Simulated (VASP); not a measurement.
# TlF: NMR shieldings, part 2 of 2

What are the shielding tensors of TlF? The cell has space group I4/mmm. The start is a cell from a database of measured crystal structures.

VASP 6.6.1, plane waves and PAW; the level of theory is named at each step.

So far. Step 2 (Ground state): The cell has a gap of 2.40 eV on this mesh and a pressure of -3.1 GPa, which holds the misfit of the given cell and coordinates with this functional, and any error of cutoff, mesh and data sets. Spin-orbit coupling is left out, which can shift or reorder these edges.

**3. Shielding tensors**

This step: chemical shifts by linear response (GIPAW), LDA; plane waves and PAW (Tl_d, F) (VASP 6.6.1).

LCHIMAG computes the induced currents by linear response. It needs tightly converged orbitals and a cutoff well above the default; LEFG adds the field gradients at no cost.

INCAR reads:

```
SYSTEM = TlF
PREC = Accurate
ENCUT = 560
EDIFF = 1E-09
NELM = 100
ISMEAR = 0
SIGMA = 0.01
LREAL = .FALSE.
ALGO = Normal
GGA = CA
NBANDS = 16
LWAVE = .FALSE.
LCHARG = .FALSE.
KPAR = 2
LCHIMAG = .TRUE.
LEFG = .TRUE.
DQ = 0.001
ICHIBARE = 1
LNMR_SYM_RED = .TRUE.
```

POSCAR reads:

```
TlF
1.0
   -1.9020000000      1.9020000000      3.0600000000
    1.9020000000     -1.9020000000      3.0600000000
    1.9020000000      1.9020000000     -3.0600000000
Tl F
1 1
Direct
    0.0000000000      0.0000000000      0.0000000000
    0.5000000000      0.5000000000      0.0000000000
```

KPOINTS reads:

```
Automatic mesh
0
Gamma
12 12 12
0 0 0
```

Potentials, in the order of the species: Tl_d and F (LDA family, release 64).

The run is started by

```console
$ mpirun -np 2 vasp_std
```

Output:

```text
[banner, memory and clock lines left out]
running    2 mpi-ranks, on    1 nodes
 distrk:  each k-point on    1 cores,    2 groups
 distr:  one band on    1 cores,    1 groups

 POSCAR found type information on POSCAR TlF
 POSCAR found :  2 types and       2 ions
 LDA part: xc-table for (Slater(with rela. corr.)+CA(PZ))
 , standard interpolation
 POSCAR, INCAR and KPOINTS ok, starting setup
 FFT: planning ... GRIDC
 FFT: planning ... GRID_SOFT
 FFT: planning ... GRID
 WAVECAR not read
 entering main loop
       N       E                     dE             d eps       ncg     rms          rms(c)
DAV:   1     0.103611888938E+03    0.10361E+03   -0.11463E+04  5424   0.122E+03
DAV:   2    -0.673804417734E+01   -0.11035E+03   -0.10731E+03  6320   0.277E+02
DAV:   3    -0.957218236829E+01   -0.28341E+01   -0.28310E+01  6344   0.421E+01
DAV:   4    -0.958515675029E+01   -0.12974E-01   -0.12974E-01  6864   0.310E+00
DAV:   5    -0.958526746415E+01   -0.11071E-03   -0.11071E-03  6592   0.283E-01    0.598E+00
DAV:   6    -0.844685729118E+01    0.11384E+01   -0.48650E+00  5248   0.191E+01    0.336E+00
DAV:   7    -0.839713139682E+01    0.49726E-01   -0.37945E-01  5704   0.419E+00    0.161E+00
DAV:   8    -0.836279209975E+01    0.34339E-01   -0.84665E-02  5904   0.249E+00    0.297E-01
DAV:   9    -0.836230744390E+01    0.48466E-03   -0.50040E-03  6560   0.447E-01    0.983E-02
DAV:  10    -0.836247102384E+01   -0.16358E-03   -0.55227E-04  6056   0.182E-01    0.402E-02
DAV:  11    -0.836239774707E+01    0.73277E-04   -0.14269E-04  6088   0.853E-02    0.103E-02
DAV:  12    -0.836239596553E+01    0.17815E-05   -0.10514E-05  6024   0.244E-02    0.436E-03
DAV:  13    -0.836239557052E+01    0.39502E-06   -0.41098E-06  6736   0.131E-02    0.257E-03
DAV:  14    -0.836239546201E+01    0.10850E-06   -0.93416E-07  6064   0.595E-03    0.419E-04
DAV:  15    -0.836239546319E+01   -0.11823E-08   -0.31056E-08  6112   0.115E-03    0.193E-04
DAV:  16    -0.836239546298E+01    0.21828E-09   -0.27651E-09  6408   0.438E-04
ion   1
     0.0000000     0.0000000     0.0000000    -0.9332152     0.0000000    -0.0000000
     0.0000685     0.0000000     0.0000000    -0.9332152     0.0000000    -0.0000000
     0.0000943     0.0000000     0.0000000    -0.9332152     0.0000000    -0.0000000
     0.0001298     0.0000000     0.0000000    -0.9332152     0.0000000    -0.0000000
     0.0001788     0.0000000     0.0000000    -0.9332152     0.0000000    -0.0000000

     0.0000000     0.0000000     0.0000000   -87.6630032     0.0000000     0.0000000
     0.0000685     0.0000000     0.0000000   -87.5760745     0.0000000     0.0000000
     0.0000943     0.0000000     0.0000000   -87.5371837     0.0000000     0.0000000
     0.0001298     0.0000000     0.0000000   -87.4794691     0.0000000     0.0000000
     0.0001788     0.0000000     0.0000000   -87.3942297     0.0000000     0.0000000

ion   2
     0.0000000     0.0000000    -0.0000000     0.2172331     0.0000000    -0.0000000
     0.0000310     0.0000000    -0.0000000     0.2172331     0.0000000    -0.0000000
     0.0000427     0.0000000    -0.0000000     0.2172331     0.0000000    -0.0000000
     0.0000588     0.0000000    -0.0000000     0.2172331     0.0000000    -0.0000000
     0.0000810     0.0000000    -0.0000000     0.2172331     0.0000000    -0.0000000

     0.0000000     0.0000000    -0.0000000     1.2193362     0.0000000    -0.0000000
     0.0000310     0.0000000    -0.0000000     1.2193356     0.0000000    -0.0000000
     0.0000427     0.0000000    -0.0000000     1.2193353     0.0000000    -0.0000000
     0.0000588     0.0000000    -0.0000000     1.2193347     0.0000000    -0.0000000
     0.0000810     0.0000000    -0.0000000     1.2193338     0.0000000    -0.0000000

   1 F= -.83623955E+01 E0= -.83623955E+01  d E =-.479304E-20
DAV:   1    -0.119498613539E+03   -0.11950E+03    0.00000E+00     0   0.000E+00
DAV:   2    -0.119498613539E+03    0.00000E+00    0.00000E+00     0   0.000E+00
BDIR= 1  IDIR= 2  IQ= -1
DAV:   1    -0.238999444714E+03   -0.23900E+03   -0.26004E-02  6296   0.987E-01
DAV:   2    -0.238999506901E+03   -0.62188E-04   -0.62188E-04  5824   0.182E-01
DAV:   3    -0.238999507163E+03   -0.26184E-06   -0.26185E-06  7304   0.126E-02
DAV:   4    -0.238999507166E+03   -0.29667E-08   -0.29543E-08  6600   0.131E-03
DAV:   5    -0.238999507166E+03   -0.47294E-10   -0.43609E-10  6096   0.147E-04
       N       E                     dE             d eps       ncg     rms
RMM:   1    -0.760821287837E+02   -0.76082E+02   -0.10703E+02  9868   0.643E+01
RMM:   2    -0.783554586373E+02   -0.22733E+01   -0.78893E+00 10457   0.734E+00
RMM:   3    -0.785054655794E+02   -0.15001E+00   -0.24333E-01 10545   0.104E+00
RMM:   4    -0.785119074827E+02   -0.64419E-02   -0.20977E-02 10537   0.208E-01
RMM:   5    -0.785124256656E+02   -0.51818E-03   -0.11613E-03 10570   0.461E-02
RMM:   6    -0.785124588909E+02   -0.33225E-04   -0.11027E-04 10429   0.107E-02
RMM:   7    -0.785124623940E+02   -0.35032E-05   -0.73594E-06  9277   0.278E-03
RMM:   8    -0.785124626792E+02   -0.28520E-06   -0.88141E-07  7275   0.742E-04
RMM:   9    -0.785124627146E+02   -0.35364E-07   -0.70963E-08  6445   0.237E-04
RMM:  10    -0.785124627178E+02   -0.32389E-08   -0.93211E-09  5887   0.973E-05
RMM:  11    -0.785124627183E+02   -0.41615E-09   -0.79228E-10  5485   0.590E-05
BDIR= 1  IDIR= 2  IQ=  0
DAV:   1    -0.238997323024E+03   -0.23900E+03   -0.91646E-10  3472   0.222E-04
DAV:   2    -0.238997323024E+03    0.21146E-10   -0.30893E-11  3304   0.419E-05
       N       E                     dE             d eps       ncg     rms
RMM:   1    -0.760827040913E+02   -0.76083E+02   -0.10700E+02  9865   0.643E+01
RMM:   2    -0.783554156470E+02   -0.22727E+01   -0.78932E+00 10416   0.734E+00
RMM:   3    -0.785058398835E+02   -0.15042E+00   -0.24605E-01 10480   0.104E+00
RMM:   4    -0.785122132527E+02   -0.63734E-02   -0.20941E-02 10499   0.207E-01
RMM:   5    -0.785127128032E+02   -0.49955E-03   -0.11309E-03 10522   0.454E-02
RMM:   6    -0.785127433526E+02   -0.30549E-04   -0.10721E-04 10350   0.104E-02
RMM:   7    -0.785127465401E+02   -0.31876E-05   -0.68126E-06  9202   0.265E-03
RMM:   8    -0.785127467825E+02   -0.24240E-06   -0.81489E-07  7226   0.704E-04
RMM:   9    -0.785127468131E+02   -0.30530E-07   -0.63087E-08  6330   0.223E-04
RMM:  10    -0.785127468156E+02   -0.25586E-08   -0.82029E-09  5801   0.923E-05
RMM:  11    -0.785127468160E+02   -0.33887E-09   -0.66423E-10  5416   0.574E-05
BDIR= 1  IDIR= 2  IQ=  1
DAV:   1    -0.238995048540E+03   -0.23900E+03   -0.26007E-02  6328   0.987E-01
DAV:   2    -0.238995110701E+03   -0.62161E-04   -0.62161E-04  5816   0.182E-01
[...]
N       E                     dE             d eps       ncg     rms
RMM:   1    -0.755015654999E+02   -0.75502E+02   -0.11432E+02  9639   0.645E+01
RMM:   2    -0.781387804270E+02   -0.26372E+01   -0.76189E+00 10274   0.759E+00
RMM:   3    -0.783123332999E+02   -0.17355E+00   -0.25829E-01 10284   0.109E+00
RMM:   4    -0.783200838364E+02   -0.77505E-02   -0.19017E-02 10376   0.224E-01
RMM:   5    -0.783206339063E+02   -0.55007E-03   -0.88816E-04 10351   0.486E-02
RMM:   6    -0.783206670312E+02   -0.33125E-04   -0.75781E-05 10361   0.122E-02
RMM:   7    -0.783206703046E+02   -0.32734E-05   -0.50541E-06  9173   0.298E-03
RMM:   8    -0.783206705404E+02   -0.23581E-06   -0.54935E-07  7041   0.813E-04
RMM:   9    -0.783206705642E+02   -0.23769E-07   -0.34635E-08  6213   0.232E-04
RMM:  10    -0.783206705661E+02   -0.19477E-08   -0.42588E-09  5662   0.955E-05
RMM:  11    -0.783206705664E+02   -0.24342E-09   -0.39512E-10  5276   0.579E-05
BDIR= 3  IDIR= 1  IQ=  0
DAV:   1    -0.238997323024E+03   -0.23900E+03   -0.91644E-10  3472   0.222E-04
DAV:   2    -0.238997323024E+03   -0.32600E-10   -0.30787E-11  3304   0.419E-05
       N       E                     dE             d eps       ncg     rms
RMM:   1    -0.754714442440E+02   -0.75471E+02   -0.11420E+02  9639   0.645E+01
RMM:   2    -0.780958653690E+02   -0.26244E+01   -0.75678E+00 10264   0.759E+00
RMM:   3    -0.782671976162E+02   -0.17133E+00   -0.25412E-01 10286   0.109E+00
RMM:   4    -0.782749284880E+02   -0.77309E-02   -0.18860E-02 10367   0.223E-01
RMM:   5    -0.782754889839E+02   -0.56050E-03   -0.95323E-04 10375   0.492E-02
RMM:   6    -0.782755223472E+02   -0.33363E-04   -0.73904E-05 10354   0.122E-02
RMM:   7    -0.782755255255E+02   -0.31784E-05   -0.49751E-06  9192   0.298E-03
RMM:   8    -0.782755257543E+02   -0.22871E-06   -0.52687E-07  7025   0.807E-04
RMM:   9    -0.782755257775E+02   -0.23216E-07   -0.34061E-08  6239   0.234E-04
RMM:  10    -0.782755257794E+02   -0.19124E-08   -0.42301E-09  5689   0.967E-05
RMM:  11    -0.782755257796E+02   -0.23068E-09   -0.37885E-10  5291   0.576E-05
BDIR= 3  IDIR= 1  IQ=  1
DAV:   1    -0.239006172199E+03   -0.23901E+03   -0.25665E-02  6080   0.989E-01
DAV:   2    -0.239006237836E+03   -0.65636E-04   -0.65636E-04  5984   0.186E-01
DAV:   3    -0.239006238096E+03   -0.26055E-06   -0.26056E-06  7136   0.127E-02
DAV:   4    -0.239006238099E+03   -0.30714E-08   -0.30757E-08  6560   0.135E-03
DAV:   5    -0.239006238099E+03   -0.37545E-10   -0.46702E-10  6024   0.154E-04
       N       E                     dE             d eps       ncg     rms
RMM:   1    -0.754409651625E+02   -0.75441E+02   -0.11408E+02  9635   0.645E+01
RMM:   2    -0.780506367678E+02   -0.26097E+01   -0.74971E+00 10277   0.758E+00
RMM:   3    -0.782217999161E+02   -0.17116E+00   -0.25289E-01 10275   0.109E+00
RMM:   4    -0.782294497400E+02   -0.76498E-02   -0.18945E-02 10389   0.223E-01
RMM:   5    -0.782299984883E+02   -0.54875E-03   -0.91834E-04 10361   0.487E-02
RMM:   6    -0.782300302658E+02   -0.31777E-04   -0.71417E-05 10365   0.120E-02
RMM:   7    -0.782300332697E+02   -0.30039E-05   -0.45718E-06  9175   0.292E-03
RMM:   8    -0.782300334826E+02   -0.21284E-06   -0.50261E-07  7045   0.798E-04
RMM:   9    -0.782300335042E+02   -0.21585E-07   -0.32341E-08  6227   0.231E-04
RMM:  10    -0.782300335058E+02   -0.16397E-08   -0.37174E-09  5700   0.935E-05
RMM:  11    -0.782300335060E+02   -0.19617E-09   -0.31836E-10  5286   0.566E-05
BDIR= 3  IDIR= 2  IQ= -1
DAV:   1    -0.238999444714E+03   -0.23900E+03   -0.26004E-02  6296   0.987E-01
DAV:   2    -0.238999506901E+03   -0.62188E-04   -0.62188E-04  5824   0.182E-01
DAV:   3    -0.238999507163E+03   -0.26185E-06   -0.26185E-06  7304   0.126E-02
DAV:   4    -0.238999507166E+03   -0.29702E-08   -0.29543E-08  6600   0.131E-03
DAV:   5    -0.238999507166E+03   -0.26375E-10   -0.43580E-10  6096   0.147E-04
       N       E                     dE             d eps       ncg     rms
RMM:   1    -0.762883999476E+02   -0.76288E+02   -0.11784E+02  9851   0.646E+01
RMM:   2    -0.788197896420E+02   -0.25314E+01   -0.66256E+00 10541   0.759E+00
RMM:   3    -0.789997137927E+02   -0.17992E+00   -0.27156E-01 10615   0.115E+00
RMM:   4    -0.790091523824E+02   -0.94386E-02   -0.24018E-02 10678   0.252E-01
RMM:   5    -0.790098451521E+02   -0.69277E-03   -0.11750E-03 10643   0.540E-02
RMM:   6    -0.790098896257E+02   -0.44474E-04   -0.10296E-04 10661   0.137E-02
RMM:   7    -0.790098936801E+02   -0.40544E-05   -0.62891E-06  9519   0.323E-03
RMM:   8    -0.790098940267E+02   -0.34657E-06   -0.87358E-07  7472   0.902E-04
RMM:   9    -0.790098940633E+02   -0.36670E-07   -0.58007E-08  6664   0.259E-04
RMM:  10    -0.790098940669E+02   -0.35428E-08   -0.94460E-09  6144   0.104E-04
RMM:  11    -0.790098940673E+02   -0.42010E-09   -0.65776E-10  5783   0.599E-05
BDIR= 3  IDIR= 2  IQ=  0
DAV:   1    -0.238997323024E+03   -0.23900E+03   -0.91642E-10  3472   0.222E-04
DAV:   2    -0.238997323024E+03   -0.17707E-10   -0.30534E-11  3304   0.419E-05
       N       E                     dE             d eps       ncg     rms
RMM:   1    -0.763027901317E+02   -0.76303E+02   -0.11789E+02  9849   0.646E+01
RMM:   2    -0.788407949946E+02   -0.25380E+01   -0.66432E+00 10525   0.759E+00
RMM:   3    -0.790216116560E+02   -0.18082E+00   -0.26980E-01 10626   0.116E+00
RMM:   4    -0.790312137096E+02   -0.96021E-02   -0.24449E-02 10672   0.255E-01
RMM:   5    -0.790319367691E+02   -0.72306E-03   -0.12379E-03 10645   0.550E-02
RMM:   6    -0.790319830243E+02   -0.46255E-04   -0.10698E-04 10657   0.139E-02
RMM:   7    -0.790319871834E+02   -0.41591E-05   -0.65268E-06  9528   0.323E-03
RMM:   8    -0.790319875431E+02   -0.35966E-06   -0.92805E-07  7447   0.905E-04
RMM:   9    -0.790319875828E+02   -0.39668E-07   -0.64586E-08  6663   0.262E-04
RMM:  10    -0.790319875867E+02   -0.39326E-08   -0.11252E-08  6160   0.106E-04
RMM:  11    -0.790319875872E+02   -0.49378E-09   -0.81025E-10  5809   0.608E-05
BDIR= 3  IDIR= 2  IQ=  1
DAV:   1    -0.238995048540E+03   -0.23900E+03   -0.26007E-02  6328   0.987E-01
DAV:   2    -0.238995110701E+03   -0.62161E-04   -0.62161E-04  5816   0.182E-01
DAV:   3    -0.238995110963E+03   -0.26213E-06   -0.26212E-06  7288   0.126E-02
DAV:   4    -0.238995110966E+03   -0.29273E-08   -0.29453E-08  6584   0.131E-03
DAV:   5    -0.238995110966E+03   -0.59856E-10   -0.43432E-10  6056   0.146E-04
       N       E                     dE             d eps       ncg     rms
RMM:   1    -0.763350825693E+02   -0.76335E+02   -0.11814E+02  9849   0.646E+01
RMM:   2    -0.788635982383E+02   -0.25285E+01   -0.66148E+00 10535   0.758E+00
RMM:   3    -0.790432097835E+02   -0.17961E+00   -0.26959E-01 10627   0.116E+00
RMM:   4    -0.790527944869E+02   -0.95847E-02   -0.24475E-02 10676   0.255E-01
RMM:   5    -0.790535088862E+02   -0.71440E-03   -0.12314E-03 10642   0.550E-02
RMM:   6    -0.790535548089E+02   -0.45923E-04   -0.10761E-04 10663   0.140E-02
RMM:   7    -0.790535589273E+02   -0.41184E-05   -0.65814E-06  9505   0.323E-03
RMM:   8    -0.790535592887E+02   -0.36141E-06   -0.97631E-07  7470   0.913E-04
RMM:   9    -0.790535593290E+02   -0.40363E-07   -0.67988E-08  6670   0.258E-04
RMM:  10    -0.790535593331E+02   -0.40800E-08   -0.12792E-08  6173   0.104E-04
RMM:  11    -0.790535593337E+02   -0.55107E-09   -0.98408E-10  5773   0.608E-05
       N       E                     dE             d eps       ncg     rms
RLQ:   1    -0.365459661513E+01   -0.36546E+01   -0.57644E+00  7866   0.137E+01
RLQ:   2    -0.374132879945E+01   -0.86732E-01   -0.17244E-01  9503   0.227E+00
RLQ:   3    -0.374431486649E+01   -0.29861E-02   -0.49301E-03  9345   0.218E-01
RLQ:   4    -0.374445768619E+01   -0.14282E-03   -0.31972E-04  9488   0.379E-02
RLQ:   5    -0.374446691148E+01   -0.92253E-05   -0.18479E-05  9009   0.750E-03
RLQ:   6    -0.374446750923E+01   -0.59775E-06   -0.14376E-06  8425   0.172E-03
RLQ:   7    -0.374446756171E+01   -0.52476E-07   -0.10651E-07  6024   0.429E-04
RLQ:   8    -0.374446756619E+01   -0.44845E-08   -0.10917E-08  4601   0.138E-04
RLQ:   9    -0.374446756668E+01   -0.49413E-09   -0.10107E-09  3898   0.676E-05
```

It took 34 min on 2 MPI ranks of AMD EPYC 7R43, shared host; peak memory 1.5 GiB; 67 min of CPU time.

From OUTCAR (step 3):

```text
The static configuration has the point symmetry D_4h.

 Found    163 irreducible k-points:

   k-points           NKPTS =    163   k-points in BZ     NKDIM =    163   number of bands    NBANDS=     16

   dimension x,y,z NGX =    32 NGY =   32 NGZ =   32
   dimension x,y,z NGXF=    64 NGYF=   64 NGZF=   64

   ENCUT  =  560.0 eV  41.16 Ry    6.42 a.u.   7.86  7.86  7.86*2*pi/ulx,y,z

   NELECT =      20.0000    total number of electrons

  Total       -0.6123108     -0.6123108     -1.2870361      0.0000000      0.0000000      0.0000000
  in kB      -22.1554243    -22.1554243    -46.5692103      0.0000000      0.0000000      0.0000000
  external PRESSURE =     -30.2933530 kB  Pullay stress =       0.0000000 kB

  energy-cutoff  :      560.00
  volume of cell :       44.28
      direct lattice vectors                 reciprocal lattice vectors
    -1.902000000  1.902000000  3.060000000     0.000000000  0.262881178  0.163398693
     1.902000000 -1.902000000  3.060000000     0.262881178  0.000000000  0.163398693
     1.902000000  1.902000000 -3.060000000     0.262881178  0.262881178  0.000000000

 POSITION                                       TOTAL-FORCE (eV/Angst)
 -----------------------------------------------------------------------------------
      0.00000      0.00000      0.00000         0.000000      0.000000      0.000000
      0.00000      0.00000      3.06000        -0.000000     -0.000000     -0.000000
 -----------------------------------------------------------------------------------
    total drift:                               -0.000000      0.000000     -0.000000

 Electric field gradients after diagonalization (V/A^2)
 (convention: |V_zz| > |V_xx| > |V_yy|)
----------------------------------------------------------------------
 ion       V_xx      V_yy      V_zz     asymmetry (V_yy - V_xx)/ V_zz
----------------------------------------------------------------------
   1     -55.389   -55.388   110.777       0.000
   2       1.101     1.087    -2.188       0.006
----------------------------------------------------------------------

  ORBITAL MAGNETIC SUSCEPTIBILITY, excluding core contribution
 -------------------------------------------------------------
  Approximate magnetic susceptibility, pGv (10^-6 cm^3/mole)
     1        -31.209480          0.000000          0.000000
     2          0.000000        -31.209480         -0.000000
     3          0.000000          0.000000        -29.201757
 -------------------------------------------------------------
  Approximate magnetic susceptibility, vGv (10^-6 cm^3/mole)
     1        -25.589573          0.000000          0.000000
     2          0.000000        -25.589573          0.000000
     3          0.000000          0.000000        -24.491631

  CSA tensor (J. Mason, Solid State Nucl. Magn. Reson. 2, 285 (1993))
  for chemical shielding  (including the isotropic core contribution)

  BDIR labels direction of applied magnetic field (i.e. B0)
  For BDIR==1, B0 along x-axis, etc.
  Induced field listed along cartesian directions for each BDIR
 ------------------------------------------------------------------------------------------
                 EXCLUDING G=0 CONTRIBUTION              INCLUDING G=0 CONTRIBUTION
 ------------------------------------------------------------------------------------------
  ion  BDIR            X           Y           Z                X           Y           Z
          (   iso_shield        span        skew ) (   iso_shield        span        skew )
 ------------------------------------------------------------------------------------------
    1     1    9502.0988      0.0000      0.0000        9516.0754      0.0000      0.0000
          2       0.0000   9502.0988     -0.0000           0.0000   9516.0754     -0.0000
          3       0.0000      0.0000   9154.2365          -0.0000      0.0000   9167.5823
          (    9386.1447    347.8623     -1.0000 ) (    9399.9110    348.4930     -1.0000 )

    2     1     108.9640      0.0000      0.0000         122.9406      0.0000      0.0000
          2       0.0000    108.9640      0.0000           0.0000    122.9406      0.0000
          3      -0.0000      0.0000    168.1745          -0.0000      0.0000    181.5203
          (     128.7009     59.2105      1.0000 ) (     142.4672     58.5797      1.0000 )
 ------------------------------------------------------------------------------------------

[... 3 parts as in an earlier step ...]

[... 2 further parts left out ...]
```

Spin-orbit coupling is left out, which changes shieldings on and beside heavy atoms by much.

This step gave:

- free energy (TOTEN): -8.362 eV
- Fermi energy: 1.963 eV
- pressure: -3.029 GPa
- gap on the k-mesh: 1.859 eV
- least direct gap on the k-mesh: 1.859 eV

Valence and core; the G = 0 term is that of a spherical sample. NMR shielding, by row:

| atom | isotropic shielding (ppm) | span (ppm) | skew | isotropic shielding without the G = 0 term (ppm) |
| --- | --- | --- | --- | --- |
| Tl1 | 9400 | 348.5 | -1 | 9386 |
| F2 | 142.5 | 58.58 | 1 | 128.7 |

Ordered as |Vzz| ≥ |Vxx| ≥ |Vyy|, the program's way. Electric field gradients, by row:

| atom | Vxx (V/Å²) | Vyy (V/Å²) | Vzz (V/Å²) | asymmetry |
| --- | --- | --- | --- | --- |
| Tl1 | -55.39 | -55.39 | 110.8 | 0 |
| F2 | 1.101 | 1.087 | -2.188 | 0.006 |

**4. Outcome**

```yaml
tl_isotropic_shielding: 9399.9 ppm
f_isotropic_shielding: 142.5 ppm
```

**Reading.** At LDA the isotropic shieldings are Tl 9399.9 ppm; F 142.5 ppm. The widest tensor is that of Tl1, with a span (largest less smallest principal value) of 348 ppm. The largest field gradient is Vzz = 111 V/Å² at Tl1. Shifts were not obtained, since a shift is the shielding of a reference compound, computed alike, less these values. The G = 0 term is the part set by the sample's shape, taken here for a sphere. Spin-orbit effects on the shifts of and near heavy atoms are left out. No finer mesh was run, so convergence in it isn't shown. VASP's guide advises NLSPLINE for shieldings, which this input doesn't set; the effect wasn't tested. The cell has space group I4/mmm. The given cell is kept, although it stands at -3.0 GPa at LDA and ENCUT = 560 eV, which holds the mismatch of the given cell with this functional, any error of the entry itself and any basis-set error.

[Lines on the potential files, build, host, timing and source positions are cut from VASP's logs without a mark.]

[Logs are printed without paths, hosts, clocks, repeated set-up lines and the standing remarks that a program may print on its own settings, such as how far it seeks lower states.]

[Hosts, paths, dates, database ids (printed as entryN), source tags and the programs' standing remarks are cut or masked in the printed files.]
